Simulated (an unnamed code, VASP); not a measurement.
# Cross-check of Te2Au between VASP and the unnamed code

One calculation is typed for both programs; each brings its own data sets and cutoff. How far apart do they land?

Method: plane waves, with VASP 6.6.1 beside it; single point at PBEsol, in the unnamed code.

## Step 1: Starting point

Symmetry: C2/m, No. 12, monoclinic system. Conventional cell: a = 7.195 Å, b = 4.415 Å, c = 5.070 Å, α = 90.00°, β = 90.04°, γ = 90.00°. Nearest to Au lie 6 Te at 2.67 to 2.98 Å. Nearest to Te lie 3 Au at 2.67 to 2.98 Å. Farther neighbours and most contacts between anions are not listed.

## Step 2: VASP: single point, PBEsol

With cell and atoms fixed, the geometry can't cause a difference; cores, projectors, grids and the points listed under the comparison can.

Lines of VASP's logs that name or quote its potential files are left out.

INCAR

```
SYSTEM = Te2Au
PREC = Accurate
ENCUT = 400
EDIFF = 1E-05
NELM = 100
ISMEAR = 0
SIGMA = 0.05
LREAL = .FALSE.
ALGO = Normal
GGA = PS
NBANDS = 17
LASPH = .TRUE.
LORBIT = 11
LWAVE = .FALSE.
LCHARG = .FALSE.
KPAR = 4
```

POSCAR

```
Te2Au
1.0
    3.5973500000     -2.2073000000      0.0000000000
    3.5973500000      2.2073000000      0.0000000000
   -0.0033627501      0.0000000000      5.0702988849
Au Te
1 2
Direct
    0.0000000000      0.0000000000      0.0000000000
    0.3106500000      0.3106500000      0.7116700000
    0.6893500000      0.6893500000      0.2883300000
```

KPOINTS

```
Automatic mesh
0
Gamma
6 6 4
0 0 0
```

Potentials, in the order of the species: Au and Te (PBE family, release 64).

Run with:

```console
> mpirun -np 4 vasp_std
```

Numbers of over 12 decimals in the logs are rounded to 6 here.

What it wrote:

```text
[banner, memory and clock lines left out]
running    4 mpi-ranks, on    1 nodes
 distrk:  each k-point on    1 cores,    4 groups
 distr:  one band on    1 cores,    1 groups

 POSCAR found type information on POSCAR AuTe
 POSCAR found :  2 types and       3 ions
|                                                                             |
|               ----> ADVICE to this user running VASP <----                  |
|                                                                             |
|     You enforced a specific xc type in the INCAR file but a different       |
|     [... a line on the potential file left out ...]
|     I HOPE YOU KNOW WHAT YOU ARE DOING!                                     |
|                                                                             |

 LDA part: xc-table for (Slater+PW92), standard interpolation
 POSCAR, INCAR and KPOINTS ok, starting setup
 FFT: planning ... GRIDC
 FFT: planning ... GRID_SOFT
 FFT: planning ... GRID
 WAVECAR not read
 entering main loop
       N       E                     dE             d eps       ncg     rms          rms(c)
DAV:   1     0.932888097610E+02    0.93289E+02   -0.81360E+03  1614   0.899E+02
DAV:   2    -0.828735045940E+01   -0.10158E+03   -0.99204E+02  2061   0.184E+02
DAV:   3    -0.117655626432E+02   -0.34782E+01   -0.34594E+01  1803   0.354E+01
DAV:   4    -0.118137579258E+02   -0.48195E-01   -0.48182E-01  2269   0.448E+00
DAV:   5    -0.118143538986E+02   -0.59597E-03   -0.59597E-03  1947   0.375E-01    0.130E+01
DAV:   6    -0.112539914994E+02    0.56036E+00   -0.41973E+00  1654   0.193E+01    0.989E+00
DAV:   7    -0.111847774284E+02    0.69214E-01   -0.36781E-01  1647   0.623E+00    0.443E+00
DAV:   8    -0.111765133505E+02    0.82641E-02   -0.47582E-02  1731   0.127E+00    0.112E+00
DAV:   9    -0.111741062084E+02    0.24071E-02   -0.86677E-03  1808   0.933E-01    0.448E-01
DAV:  10    -0.111740419298E+02    0.64279E-04   -0.81835E-04  1836   0.178E-01    0.114E-01
DAV:  11    -0.111740057088E+02    0.36221E-04   -0.11913E-04  1886   0.978E-02    0.377E-02
DAV:  12    -0.111740041826E+02    0.15262E-05   -0.24564E-05  1171   0.389E-02
   1 F= -.11174004E+02 E0= -.11172030E+02  d E =-.394751E-02
```

OUTCAR, selected parts (step 2):

```text
ion  position               nearest neighbor table
   1  0.000  0.000  0.000-   2 2.67   3 2.67   3 2.98   3 2.98   2 2.98   2 2.98
   2  0.311  0.311  0.712-   1 2.67   1 2.98   1 2.98   3 3.20   3 3.20   3 3.47
   3  0.689  0.689  0.288-   1 2.67   1 2.98   1 2.98   2 3.20   2 3.20   2 3.47

  LATTYP: Found a base centered monoclinic cell.
 ALAT       =     7.1947000000
 B/A-ratio  =     0.6135905597
 C/A-ratio  =     0.7047270908
 COS(beta)  =    -0.0006632251

 Subroutine GETGRP returns: Found  4 space group operations
 (whereof  4 operations were pure point group operations)

The static configuration has the point symmetry C_2h.

 Found     47 irreducible k-points:

   k-points           NKPTS =     47   k-points in BZ     NKDIM =     47   number of bands    NBANDS=     17

   dimension x,y,z NGX =    28 NGY =   28 NGZ =   36
   dimension x,y,z NGXF=    56 NGYF=   56 NGZF=   72

   ENCUT  =  400.0 eV  29.40 Ry    5.42 a.u.   6.88  6.88  8.27*2*pi/ulx,y,z

   NELECT =      23.0000    total number of electrons

 k-points in reciprocal lattice and weights: Automatic mesh
   0.00000000  0.00000000  0.00000000       0.007
   0.16666667  0.00000000  0.00000000       0.028
   0.33333333  0.00000000  0.00000000       0.028
   0.50000000 -0.00000000  0.00000000       0.014
   0.16666667  0.16666667  0.00000000       0.014
   0.33333333  0.16666667  0.00000000       0.028
   0.50000000  0.16666667  0.00000000       0.028
  -0.33333333  0.16666667 -0.00000000       0.028
  -0.16666667  0.16666667  0.00000000       0.014
[...]
-0.33333333  0.33333333  0.50000000       0.014
   0.50000000  0.50000000  0.50000000       0.007

 average (electrostatic) potential at core
       1 -66.7031       2 -87.6211       3 -87.6211

 E-fermi :   7.1707

 k-point     1 :       0.0000    0.0000    0.0000
  band No.  band energies     occupation
    ...
      7       2.7803      2.00000
      8       3.6726      2.00000
      9       6.1451      2.00000
     10       6.1899      2.00000
     11       7.1676      1.06939
     12       7.2138      0.22261
     13       8.0042      0.00000
     14       9.7964      0.00000
     15      10.1034      0.00000
     16      11.8719      0.00000
    ...

 k-point     2 :       0.1667    0.0000    0.0000
  band No.  band energies     occupation
    ...
      7       2.7644      2.00000
      8       3.5105      2.00000
      9       4.7338      2.00000
     10       5.4974      2.00000
     11       6.0644      2.00000
     12       8.0609      0.00000
     13       8.5561      0.00000
     14      10.5305      0.00000
     15      10.8524      0.00000
     16      12.1025      0.00000
    ...

 k-point     3 :       0.3333    0.0000    0.0000
  band No.  band energies     occupation
    ...
      7       2.8397      2.00000
      8       3.1919      2.00000
      9       4.2348      2.00000
     10       4.4987      2.00000
     11       4.8238      2.00000
     12       7.2031      0.35956
     13       8.7059      0.00000
     14      10.9406      0.00000
     15      11.7905      0.00000
     16      13.0221      0.00000
    ...

  Total       -0.3771108     -2.1738438     -1.1077109      0.0000000      0.0000000     -0.6559963
  in kB       -7.5036392    -43.2545015    -22.0409046      0.0000000      0.0000000    -13.0528212
  external PRESSURE =     -24.2663484 kB  Pullay stress =       0.0000000 kB

  energy-cutoff  :      400.00
  volume of cell :       80.52
      direct lattice vectors                 reciprocal lattice vectors
     3.597350000 -2.207300000  0.000000000     0.138991202 -0.226521089  0.000092182
     3.597350000  2.207300000  0.000000000     0.138991202  0.226521089  0.000092182
    -0.003362750  0.000000000  5.070298885     0.000000000  0.000000000  0.197227032

 POSITION                                       TOTAL-FORCE (eV/Angst)
 -----------------------------------------------------------------------------------
      0.00000      0.00000      0.00000         0.000000      0.000000      0.000000
      2.23264      0.00000      3.60838         0.188789      0.000000     -0.084723
      4.95870      0.00000      1.46192        -0.188789      0.000000      0.084723
 -----------------------------------------------------------------------------------
    total drift:                               -0.000000      0.000000      0.000000

  FREE ENERGIE OF THE ION-ELECTRON SYSTEM (eV)
  ---------------------------------------------------
  free  energy   TOTEN  =       -11.1740041826 eV

  energy  without entropy=      -11.1700566772  energy(sigma->0) =      -11.17203043

 total charge
# of ion       s       p       d       tot
------------------------------------------
    1        0.613   0.373   8.679   9.665
    2        1.420   1.797   0.053   3.271
    3        1.420   1.797   0.053   3.271
--------------------------------------------------
tot          3.454   3.968   8.785  16.206

[... 3 further parts left out ...]
```

This run has no spin polarisation. Its electron count is odd, so without a moment it is a metal by construction. The k-mesh is coarse for a metal.

## Step 3: unnamed code: single point, PBEsol

The unnamed code runs on its default PAW (the set named soft_2) files.

The same cell, functional, mesh and smearing now go to the unnamed code, which takes its cutoff from its data sets.

input.yaml

```yaml
crystal:
  lattice:
    - [3.59735, -2.2073, 0.0]
    - [3.59735, 2.2073, 0.0]
    - [-0.0033627501, 0.0, 5.0702988849]
  atoms:
    - { symbol: Au, position: [0.0, 0.0, 0.0] }
    - { symbol: Te, position: [0.31065, 0.31065, 0.71167] }
    - { symbol: Te, position: [0.68935, 0.68935, 0.28833] }
hamiltonian:
  xc: pbesol
  pseudopotentials: { kind: paw }
kpoints:
  mp_grid: { grid: [6, 6, 4] }
scf:
  occupations: { method: gaussian, width: 0.05 }
  n_extra_bands: 4
output:
  forces: true
  stress: true
  eigenvalues: true
```

Run with:

```console
> dft run input.yaml --threads 2 --pin off --max-ram 4608MiB --backend cpu --events-out ev --progress --plain --runs-dir out
```

What it wrote:

```text
scf.n_extra_bands = 4 over 26 filled bands (N_el = 51.0): the run solves 30 bands
Engine: dft, aarch64-unknown-linux-gnu
Pseudopotentials: kind: paw
Pseudopotential: Au, paw, valence charge 19, recommended cutoff 420 eV (normal), Au.paw
Pseudopotential: Te, paw, valence charge 16, recommended cutoff 420 eV (normal), Te.paw
Functional definition: PBEsol
  exchange = pbesol_x
  correlation = pbesol_c
Crystal: 3 atoms, lattice volume = 80.521 Å³
Basis set: ecut = 420 eV, 1559 PW (Γ), exchange–correlation on 60×60×72 points (8 copies of the dense FFT grid, shifted against one another)
Bands: 30, of which v1, the nominal top of the filled ones, is band 26 counted from 1 (25 counted from 0)
Symmetry: 4 space group operations
Space group: C2/m (ITA 12), of the structure as read, at distance tolerance 4.3e-5 Å
k-points: 47 of 144
Non-local potential: Au, projectors of the file, l = 0: 3, l = 1: 2, l = 2: 2, l = 3: 1
Non-local potential: Te, projectors of the file, l = 0: 2, l = 1: 2, l = 2: 2, l = 3: 2
PAW form: soft (Blöchl's): semilocal exchange-correlation on the pseudo side does not see the compensation charge
PAW frozen core: Au, regenerated for the run's functional, and the local potential with it (the file was generated under x = pbe(κ = 0.804, μ = 0.219515), c = pbe(β = 0.066725))
PAW frozen core: Te, regenerated for the run's functional, and the local potential with it (the file was generated under x = pbe(κ = 0.804, μ = 0.219515), c = pbe(β = 0.066725))
PAW one-centre angular grid: Au, 590 points (default); XC on 64 Gauss nodes
PAW one-centre angular grid: Te, 590 points (default); XC on 64 Gauss nodes
Initial density: superposition of atomic densities (neutral atoms: chi_scale 0, normalization atom), corrected by the library's trained network
Initial wavefunctions: pseudopotential atomic-orbital guess
Functional: x = pbesol(κ = 0.804, μ = 0.123457), c = pbesol(β = 0.046)
SCF iter   1: F=—  HF=-26810.313882 eV  |F-HF|=—  |Δ(HF+E_count)|=         —  Δρ=3.91e-3  dr2=1.34e-2  ethr=1.77e-3  ⟨swp⟩=6.6  Hψ=6063  notcnv=0
preconditioner: auto → LDOS  [metal: Δε(μ)=0.016 eV  Ē_g=8.606 eV  σ=0.050 eV  W_gap=0.18  n_scr=22 (ndim 8)  ℏωp=19.8 eV  f_vac=0.014  D(μ)=2.81/eV (n_scr^D=22)  β→1.0]
SCF iter   2: F=—  HF=-26810.310985 eV  |F-HF|=—  |Δ(HF+E_count)|=   2.90e-3  Δρ=1.94e-3  dr2=2.51e-3  ethr=2.63e-5  ⟨swp⟩=2.1  Hψ=3091  notcnv=0  defer=16
preconditioner: auto → Kerker (q_TF=auto, 2.528 Å⁻¹)  [metal: Δε(μ)=0.011 eV  Ē_g=8.629 eV  σ=0.050 eV  W_gap=0.12  n_scr=22 (ndim 8)  ℏωp=19.8 eV  f_vac=0.010  D(μ)=3.01/eV (n_scr^D=22)  β→0.5]
SCF iter   3: F=—  HF=-26810.309939 eV  |F-HF|=—  |Δ(HF+E_count)|=   1.05e-3  Δρ=5.55e-4  dr2=2.78e-4  ethr=4.92e-6  ⟨swp⟩=2.1  Hψ=2412  notcnv=0  defer=16
SCF iter   4: F=—  HF=-26810.309961 eV  |F-HF|=—  |Δ(HF+E_count)|=   2.26e-5  Δρ=1.41e-4  dr2=2.56e-5  ethr=5.44e-7  ⟨swp⟩=2.7  Hψ=2448  notcnv=0  defer=16
SCF iter   5: F=—  HF=-26810.309967 eV  |F-HF|=—  |Δ(HF+E_count)|=   5.24e-6  Δρ=4.08e-5  dr2=2.14e-6  ethr=5.01e-8  ⟨swp⟩=2.6  Hψ=2048  notcnv=0  defer=16
SCF iter   6: F=—  HF=-26810.309967 eV  |F-HF|=—  |Δ(HF+E_count)|=   5.73e-7  Δρ=1.57e-5  dr2=3.44e-7  ethr=4.20e-9  ⟨swp⟩=2.0  Hψ=1937  notcnv=0  defer=16
SCF iter   7: F=-26810.309967 eV  HF=-26810.309967 eV  |F-HF|=3.06e-8  |Δ(HF+E_count)|=   5.44e-9  Δρ=6.74e-6  dr2=6.18e-8  ethr=1.96e-10  ⟨swp⟩=7.3  Hψ=6138  notcnv=0
SCF 1 converged in 7 iterations: F = -26810.309967 eV  dr2 = 6.18e-8
  greatest PAW one-centre occupation: 1.001 electrons in one spin orbital (limit 2), on the Au atom at site 0 (counted from 0), in its partial waves of l = 0
SCF converged after 7 iterations
Free energy (F): -26810.309967 eV
Harris-Foulkes:  -26810.309967 eV  (|F-HF|=3.06e-8)
Internal energy: -26810.306285 eV  (E = F + TS)
E sigma→0 (E₀):  -26810.308126 eV
Entropy (-TS):   -0.003682 eV (-1.227 meV/atom)
Fermi energy:    11.901993 eV
--- Per-component energies (eV) ---
  E_band       = -814.416946
  E_kinetic    = 965.115321
  E_local      = -4727.514026  (includes V_loc(G=0)·N_el)
  E_nonlocal   = -539.748449
  E_hartree    = 2546.871769
  E_xc         = -473.285580
  E_vxc        = -482.868821  (∫ρ·V_xc dr)
  E_paw        = -18734.334061  (= ΣΔE_a)
  E_vpaw       = -1123.137416  (= ΣTr[D̂ρ^β])
  E_aug_tail   = 0.001049  (compensation charges beyond the density's cutoff)
  E_ewald      = -5848.471418
  E_core_change = 1.059109  (= ΣΔE_core)
  E_smearing   = -0.003682  (= −TS)
  E_closure    = 0.000000  (closes the sum)
  Σ components = -26810.309967   (vs F -26810.309967, Δ=0.00e0)
--- Forces (eV/Å), atoms counted from 1 ---
  atom   1  Au     0.00000000     0.00000000     0.00000000
  atom   2  Te     0.19294365     0.00000000    -0.08278840
  atom   3  Te    -0.19294365    -0.00000000     0.08278840
  max |Σ_I F_I| component: 1.39e-17 eV/Å
--- Stress (GPa, compression-positive) ---
       -0.690360      -0.000000      -1.307829
       -0.000000      -4.266886       0.000000
       -1.307829       0.000000      -2.147466
  P = ⅓ Tr σ = -2.3682 GPa (-23.682 kbar)
--- Band table (eV; the first three rows and the last of 47) ---
  k-point 0: bands = [... 22 lower, 10.8807, 10.9209, 11.8915, 11.9445, 12.7269, 14.5388, 14.8452, 16.6313]
  k-point 1: bands = [... 22 lower, 10.3195, 10.6872, 11.5106, 12.5332, 12.5834, 14.6537, 15.9360, 16.4137]
  k-point 2: bands = [... 22 lower, 9.8263, 9.9365, 10.5334, 13.0299, 13.0523, 15.8021, 16.2575, 16.2723]
  k-point 46: bands = [... 22 lower, 7.9892, 9.9552, 10.4919, 10.5100, 11.6105, 16.3876, 17.2671, 19.1868]
```

Run time: 5.8 s. Hardware: 2 threads of Arm Neoverse N1, shared host; peak memory 0.4 GiB; 11 s of CPU time.

The column dr2 measures how far the density is from self-consistency, as an energy; F and HF (Harris–Foulkes) agree once it is small.

The run ends at a pressure of -2.37 GPa, with forces up to 0.21 eV/Å.

## Step 4: Differences

Known differences besides the PAW data sets themselves: the data sets hold 51 valence electrons in the unnamed code (default PAW (the set named soft_2) files) and 23 in VASP; the cutoff is 420 eV in the unnamed code and 400 eV in VASP; the unnamed code makes its cores anew for this functional, VASP keeps those of its PBE data sets. Total energies have different zeros and are not compared.

The two programs side by side:

| quantity | unnamed code | VASP | difference |
| --- | --- | --- | --- |
| pressure (GPa) | -2.37 | -2.43 | +0.06 |

Forces (eV/Å; atoms numbered as in POSCAR):

| atom | unnamed code x, y, z | VASP x, y, z |
| --- | --- | --- |
| Au1 | 0.000, 0.000, 0.000 | 0.000, 0.000, 0.000 |
| Te2 | 0.193, 0.000, -0.083 | 0.189, 0.000, -0.085 |
| Te3 | -0.193, 0.000, 0.083 | -0.189, 0.000, 0.085 |

The forces differ by 2.2 meV/Å r.m.s., which is 2.2 % of the r.m.s. force of 0.10 eV/Å (both taken over all components). The unnamed code's pressure holds a Pulay correction of 0.03 GPa; VASP's holds none.

## Step 5: Outcome

```json
{"r.m.s. force difference (single point, PBEsol)": "2.2 meV/Å"}
```

**Reading.** The r.m.s. force difference is 2.2 meV/Å (single point, PBEsol), within the 12 meV/Å picked in this series as the mark of a large difference. Differences of this kind measure data sets and numerical settings, not the functional's error against experiment.

[Lines on the potential files, build, host, timing and source positions are cut from VASP's logs without a mark.]

[Logs are printed without paths, hosts, clocks, repeated set-up lines and the standing remarks that a program may print on its own settings, such as how far it seeks lower states.]

[Hosts, paths, dates, database ids (printed as entryN), source tags and the programs' standing remarks are cut or masked in the printed files.]
